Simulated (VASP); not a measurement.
# CuSi11HN16 (a cell with a defect) in VASP: single point with PBE

Aim: the single point of CuSi11HN16 (a cell with a defect) with PBE.

Everything below comes from runs of VASP 6.6.1. Logs are shortened: lines on timing, memory, paths and dates and some standing lists are left out, and cuts for length are marked.

## Step 1: The cell of the first run

The cell holds a defect, 29 atoms: a = 7.663 Å, b = 7.663 Å, c = 5.852 Å, α = 90.00°, β = 90.00°, γ = 120.00°.

## Step 2: Single point, PBE

File INCAR:

```
SYSTEM = CuSi11HN16
  ALGO = Normal
  EDIFF = 1E-6
  ENCUT = 520
  GGA = PE
  GGA_COMPAT = .False.
  ISIF = 2
  ISMEAR = 0
  LASPH = .True.
  LCHARG = .False.
  LREAL = .False.
  LWAVE = .False.
  NBANDS = 88
  NELM = 120
  PREC = Accurate
  SIGMA = 0.01
```

File KPOINTS:

```
Automatic mesh
0
Gamma
  1 1 1
  0.25 0.25 0.25
```

File POSCAR:

```
CuSi11HN16
1.0
    7.6633883346      0.0000000000      0.0000000000
   -3.8316941673      6.6366889768      0.0000000000
    0.0000000000      0.0000000000      5.8522779955
Si N Cu H
11 16 1 1
Direct
    0.2378644959      0.8263227088      0.3645537239
    0.4016785590      0.2249773001      0.1147272028
    0.8296179945      0.5962320286      0.1206102675
    0.1760980092      0.4091246374      0.3569722432
    0.5982916565      0.7687275308      0.3659052949
    0.7717859744      0.1748036202      0.1191122517
    0.2386340323      0.8272073299      0.8662092080
    0.8427794012      0.6105376673      0.6193401565
    0.1816454535      0.4075632200      0.8680492133
    0.5973532929      0.7671035439      0.8673100990
    0.7848697975      0.1699482103      0.6184105041
    0.3398220608      0.6682146467      0.3619323429
    0.6667641256      0.3326078856      0.1238395410
    0.9750109301      0.6711343479      0.3655349559
    0.3087234347      0.9680901196      0.1157565268
    0.6768736726      0.7037050562      0.1176743236
    0.3135200586      0.2942606303      0.3397788565
    0.0275341624      0.3438940092      0.1101881878
    0.7083671454      0.0314739458      0.3678195014
    0.3389904910      0.6680554878      0.8643621039
    0.7016608515      0.3449363933      0.6512940702
    0.9758934474      0.6793220398      0.8741647939
    0.3026104826      0.9580429203      0.6146468119
    0.6774983584      0.7033441963      0.6157306821
    0.3362348547      0.3095088412      0.8843167614
    0.0432671540      0.3288250543      0.6136906010
    0.7078953570      0.0296202639      0.8689057286
    0.4106804326      0.2384992882      0.6017772155
    0.6821588352      0.3366433872      0.8295986729
```

Potentials or basis: VASP PAW PBE potentials, release 64 (Si, N, Cu, H).

Started as:

```bash
$ cat potpaw_PBE.64/Si/POTCAR potpaw_PBE.64/N/POTCAR potpaw_PBE.64/Cu/POTCAR potpaw_PBE.64/H/POTCAR > POTCAR
$ mpirun -np 1 vasp_std > vasp.out
```

OUTCAR:

```text
SYSTEM = CuSi11HN16
   EDIFF = 1E-6
   ENCUT = 520
   GGA = PE
   ISIF = 2
   ISMEAR = 0
   LASPH = .True.
   LREAL = .False.
   NELM = 120
   PREC = Accurate

 ion  position               nearest neighbor table
   1  0.238  0.826  0.365-  23 1.70  15 1.73  12 1.74  14 1.75   7 2.92   7 2.94   4 2.99   5 3.01
                             8 3.02   2 3.04   3 3.07
   2  0.402  0.225  0.115-  25 1.68  17 1.68  15 1.73  13 1.77  28 2.85   7 3.03   1 3.04   9 3.04
                             6 3.05   4 3.07   3 3.09
   3  0.830  0.596  0.121-  14 1.73  16 1.74  22 1.74  13 1.77   8 2.92   8 2.94   6 3.03   5 3.05
                            10 3.07   1 3.07   2 3.09   7 3.10
   4  0.176  0.409  0.357-  17 1.68  12 1.74  26 1.75  18 1.75   9 2.86   1 2.99   9 2.99   5 3.02
                            11 3.03   6 3.03   2 3.07
   5  0.598  0.769  0.366-  12 1.73  16 1.74  24 1.75  19 1.75  10 2.92  10 2.93   1 3.01   4 3.02
                            11 3.05   3 3.05   6 3.07   8 3.07
   6  0.772  0.175  0.119-  18 1.73  19 1.74  27 1.75  13 1.76  11 2.92  11 2.93   3 3.03   4 3.03
                             2 3.05   5 3.07  10 3.09   9 3.10
   7  0.239  0.827  0.866-  23 1.71  15 1.73  20 1.74  22 1.75   1 2.92   1 2.94   8 3.00  10 3.01
                             9 3.02   2 3.03   3 3.10
   8  0.843  0.611  0.619-  14 1.73  22 1.73  24 1.74  21 1.77   3 2.92   3 2.94   7 3.00   1 3.02
                            10 3.06   5 3.07
   9  0.182  0.408  0.868-  25 1.69  20 1.74  26 1.75  18 1.75   4 2.86   4 2.99  10 2.99   7 3.02
                            11 3.03   2 3.04   6 3.10
  10  0.597  0.767  0.867-  20 1.73  16 1.75  27 1.75  24 1.76   5 2.92   5 2.93   9 2.99   7 3.01
                            11 3.05   8 3.06   3 3.07   6 3.09
  11  0.785  0.170  0.618-  26 1.73  19 1.73  27 1.74  21 1.76   6 2.92   6 2.93   9 3.03   4 3.03
                            10 3.05   5 3.05
  12  0.340  0.668  0.362-   5 1.73   1 1.74   4 1.74
  13  0.667  0.333  0.124-   6 1.76   3 1.77   2 1.77
  14  0.975  0.671  0.366-   8 1.73   3 1.73   1 1.75
  15  0.309  0.968  0.116-   2 1.73   1 1.73   7 1.73
  16  0.677  0.704  0.118-   3 1.74   5 1.74  10 1.75
  17  0.314  0.294  0.340-   4 1.68   2 1.68  28 1.85
  18  0.028  0.344  0.110-   6 1.73   4 1.75   9 1.75
  19  0.708  0.031  0.368-  11 1.73   6 1.74   5 1.75
  20  0.339  0.668  0.864-  10 1.73   7 1.74   9 1.74
  21  0.702  0.345  0.651-  29 1.05  11 1.76   8 1.77  28 1.98
  22  0.976  0.679  0.874-   8 1.73   3 1.74   7 1.75
  23  0.303  0.958  0.615-   1 1.70   7 1.71  28 1.88
  24  0.677  0.703  0.616-   8 1.74   5 1.75  10 1.76
  25  0.336  0.310  0.884-   2 1.68   9 1.69  28 1.91
  26  0.043  0.329  0.614-  11 1.73   4 1.75   9 1.75
  27  0.708  0.030  0.869-  11 1.74  10 1.75   6 1.75
  28  0.411  0.238  0.602-  17 1.85  23 1.88  25 1.91  21 1.98   2 2.85
  29  0.682  0.337  0.830-  21 1.05

  LATTYP: Found a hexagonal cell.
 ALAT       =     7.6633883346
 C/A-ratio  =     0.7636671587

  Lattice vectors:

 A1 = (   7.6633883346,   0.0000000000,   0.0000000000)
 A2 = (  -3.8316941673,   6.6366889768,   0.0000000000)
 A3 = (   0.0000000000,   0.0000000000,   5.8522779955)

Analysis of symmetry for initial positions (statically):
=====================================================================
 Subroutine PRICEL returns:
 Original cell was already a primitive cell.

 Routine SETGRP: Setting up the symmetry group for a
 hexagonal supercell.

 Subroutine GETGRP returns: Found  1 space group operations
 (whereof  1 operations were pure point group operations)
 out of a pool of 24 trial point group operations.

The static configuration has the point symmetry C_1 .

Analysis of symmetry for dynamics (positions and initial velocities):
=====================================================================
 Subroutine PRICEL returns:
 Original cell was already a primitive cell.

 Routine SETGRP: Setting up the symmetry group for a
 hexagonal supercell.

 Subroutine GETGRP returns: Found  1 space group operations
 (whereof  1 operations were pure point group operations)
 out of a pool of 24 trial point group operations.

The dynamic configuration has the point symmetry C_1 .

 Subroutine INISYM returns: Found  1 space group operations
 (whereof  1 operations are pure point group operations),
 and found     1 'primitive' translations

----------------------------------------------------------------------------------------
[... 77 lines left out ...]

 KPOINTS: Automatic mesh

Automatic generation of k-mesh.
 Grid dimensions read from file:
 generate k-points for:    1    1    1

 Generating k-lattice:

  Cartesian coordinates                     Fractional coordinates (reciprocal lattice)
     0.130490581  0.075338772  0.000000000     1.000000000 -0.000000000  0.000000000
     0.000000000  0.150677545  0.000000000     0.000000000  1.000000000  0.000000000
     0.000000000  0.000000000  0.170873633     0.000000000  0.000000000  1.000000000

  Length of vectors
     0.150677545  0.150677545  0.170873633

  Shift w.r.t. Gamma in fractional coordinates (k-lattice)
     0.250000000  0.250000000  0.250000000

 Subroutine IBZKPT returns following result:
 ===========================================

 Found      6 irreducible k-points:

 Following reciprocal coordinates:
            Coordinates               Weight
  0.250000  0.250000  0.250000      2.000000
 -0.250000  0.500000  0.250000      2.000000
  0.500000  0.250000  0.250000      2.000000
 -0.250000 -0.250000  0.250000      2.000000
  0.250000  0.500000  0.250000      2.000000
  0.500000 -0.250000  0.250000      2.000000
   k-points           NKPTS =      6   k-points in BZ     NKDIM =      6   number of bands    NBANDS=     88
   number of dos      NEDOS =    301   number of ions     NIONS =     29
   total plane-waves  NPLWV = 172800
   dimension x,y,z NGX =    60 NGY =   60 NGZ =   48
   dimension x,y,z NGXF=   120 NGYF=  120 NGZF=   96
   ions per type =              11  16   1   1
   NGX,Y,Z   is equivalent  to a cutoff of  13.02, 13.02, 13.64 a.u.
   NGXF,Y,Z  is equivalent  to a cutoff of  26.03, 26.03, 27.27 a.u.
 SYSTEM =  CuSi11HN16
   PREC   = accura    normal or accurate (medium, high low for compatibility)
   ISTART =      0    job   : 0-new  1-cont  2-samecut
   ICHARG =      2    charge: 1-file 2-atom 10-const
   ISPIN  =      1    spin polarized calculation?
   LNONCOLLINEAR =      F non collinear calculations
   LSORBIT =      F    spin-orbit coupling
   LASPH  =      T    aspherical Exc in radial PAW
   ENCUT  =  520.0 eV  38.22 Ry    6.18 a.u.  14.25 14.25 10.88*2*pi/ulx,y,z
   NELM   =    120;   NELMIN=  2; NELMDL= -5     # of ELM steps
   EDIFF  = 0.1E-05   stopping-criterion for ELM
   LREAL  =      F    real-space projection
   EDIFFG = 0.1E-04   stopping-criterion for IOM
   NSW    =      0    number of steps for IOM
   IBRION =     -1    ionic relax: 0-MD 1-quasi-New 2-CG
   NFREE  =      0    steps in history (QN), initial steepest desc. (CG)
   ISIF   =      2    stress and relaxation
   ISYM   =      2    0-nonsym 1-usesym 2-fastsym
   POTIM  = 0.5000    time-step for ionic-motion
   TEBEG  =    0.0;   TEEND  =   0.0 temperature during run
   PSTRESS=    0.0 pullay stress
   NELECT =     136.0000    total number of electrons
   NUPDOWN=      -1.0000    fix difference up-down
   EMIN   =  10.00;   EMAX   =-10.00  energy-range for DOS
   EFERMI =   0.00;   METHOD = LEGACY
   ISMEAR =     0;   SIGMA  =   0.01  broadening in eV -4-tet -1-fermi 0-gaus
   EFERMI_NEDOS =   21; number of points for ismear=-14 and -15
   IALGO  =     38    algorithm
   IMIX   =      4    mixing-type and parameters
     AMIX     =   0.40;   BMIX     =  1.00
     AMIX_MAG =   1.60;   BMIX_MAG =  1.00
  volume/ion in A,a.u.               =      10.26        69.26
  Fermi-wavevector in a.u.,A,eV,Ry     =   1.260923  2.382800 21.632283  1.589928
  Thomas-Fermi vector in A             =   2.394409
   LORBIT       =      0    0 simple, 1 ext, 2 COOP (PROOUT), +10 PAW based schemes
   GGA     = PE    functional components
   LHFCALC =     F    Hartree Fock is set to
   AEXX    =    0.0000 exact exchange contribution
   IVDW    =     0    specifies the selected vdW correction
   LEPSILON=     F    determine dielectric tensor
   LRPA    =     F    only Hartree local field effects (RPA)
 non-spin polarized calculation
 Gauss-broadening in eV      SIGMA  =   0.01
  energy-cutoff  :      520.00
  volume of cell :      297.64
 maximum number of plane-waves:      8005
 NGX is ok and might be reduce to    60
   NGX = 29   NGY = 29   NGZ = 21

 number of electron     135.9999998 magnetization

 Free energy of the ion-electron system (eV)
  ---------------------------------------------------
  ext. energy  EPLUGINS =         0.00000000
  ---------------------------------------------------
  free energy    TOTEN  =      -224.29636974 eV

  energy without entropy =     -224.29564740  energy(sigma->0) =     -224.29600857

 E-fermi :   6.4523     XC(G=0): -10.7845

 val. band max:        6.4424689313   @ k =   0.5000  -0.2500   0.2500
 cond. band min:       6.4620328525   @ k =  -0.2500   0.5000   0.2500
 fundamental gap:      0.0195639212
 Fermi energy:         6.4522508919

 k-point     1 :       0.2500    0.2500    0.2500
  band No.  band energies     occupation
      1     -11.4129      2.00000
      2     -10.8756      2.00000
      3     -10.4484      2.00000
      4     -10.1593      2.00000
      5      -9.8078      2.00000
      6      -9.5676      2.00000
[... 487 lines left out ...]
     79      12.7340      0.00000
     80      12.8037      0.00000
 [bands above 80 left out]

------------------------ aborting loop because EDIFF is reached ----------------------------------------

  FORCE on cell =-STRESS in cart. coord.  units (eV):
  Direction    XX          YY          ZZ          XY          YZ          ZX
  --------------------------------------------------------------------------------------
  -------------------------------------------------------------------------------------
  Total       14.5332920      9.2330613     11.5176465     -0.2539471      1.0920190      1.3046588
  in kB       78.2307213     49.7003049     61.9979145     -1.3669622      5.8781888      7.0227999
  external PRESSURE =      63.3096469 kB  Pullay stress =       0.0000000 kB

 VOLUME and BASIS-vectors are now :
 -----------------------------------------------------------------------------
  energy-cutoff  :      520.00
  volume of cell :      297.64
      direct lattice vectors                 reciprocal lattice vectors
     7.663388335  0.000000000  0.000000000     0.130490581  0.075338772  0.000000000
    -3.831694167  6.636688977  0.000000000     0.000000000  0.150677545  0.000000000
     0.000000000  0.000000000  5.852277995     0.000000000  0.000000000  0.170873633

 POSITION                                       TOTAL-FORCE (eV/Angst)
 -----------------------------------------------------------------------------------
     -1.34337      5.48405      2.13347         0.080062     -0.072515      0.026725
      2.21617      1.49310      0.67142        -0.126905      0.091702      0.168416
      4.07311      3.95701      0.70584        -0.024226     -0.011630      0.033075
     -0.21813      2.71523      2.08910        -0.045798      0.039708      0.052628
      1.63941      5.10181      2.14138        -0.032983     -0.083113      0.026452
      5.24470      1.16012      0.69708         0.118876      0.081971     -0.037805
[... 21 lines left out ...]
      2.23335      1.58285      3.52177        -0.055153     -0.124091      0.015587
      3.93773      2.23420      4.85504        -0.080080     -0.008974      0.009353
 -----------------------------------------------------------------------------------
    total drift:                                0.000556      0.000315      0.000784

  FREE ENERGIE OF THE ION-ELECTRON SYSTEM (eV)
  ---------------------------------------------------
  free  energy   TOTEN  =      -224.2963697386 eV

  energy  without entropy=     -224.2956473989  energy(sigma->0) =     -224.29600857
```

It took 6.2 min on 1 thread of Intel Xeon 8481C, shared host; peak memory 0.48 GiB.

Results:

| Quantity | Value |
| --- | --- |
| Free energy | -224.2964 eV |
| Pressure | 6.3 GPa |
| Largest force | 0.381 eV/Å |
| Band gap on the k mesh | 0.02 eV |

Forces in eV/Å, atoms in the order of the input:
```
Si   0.080 -0.073  0.027
Si  -0.127  0.092  0.168
Si  -0.024 -0.012  0.033
Si  -0.046  0.040  0.053
Si  -0.033 -0.083  0.026
Si   0.119  0.082 -0.038
Si  -0.039 -0.046  0.038
Si   0.056 -0.046 -0.048
Si  -0.013  0.020 -0.093
Si   0.017 -0.099  0.020
Si   0.159  0.088 -0.040
N   -0.082 -0.020  0.003
N    0.091  0.048 -0.105
N    0.043  0.040  0.100
N    0.040 -0.091 -0.043
N   -0.012 -0.017  0.010
N    0.309  0.064 -0.214
N   -0.149 -0.124  0.131
N   -0.043  0.070  0.002
N   -0.017  0.007  0.095
N   -0.005  0.110 -0.199
N    0.047  0.029 -0.152
N    0.002 -0.045  0.076
N   -0.022  0.033  0.064
N   -0.134  0.019  0.018
N   -0.059 -0.062  0.021
N   -0.022  0.111  0.021
Cu  -0.055 -0.124  0.016
H   -0.080 -0.009  0.009
```
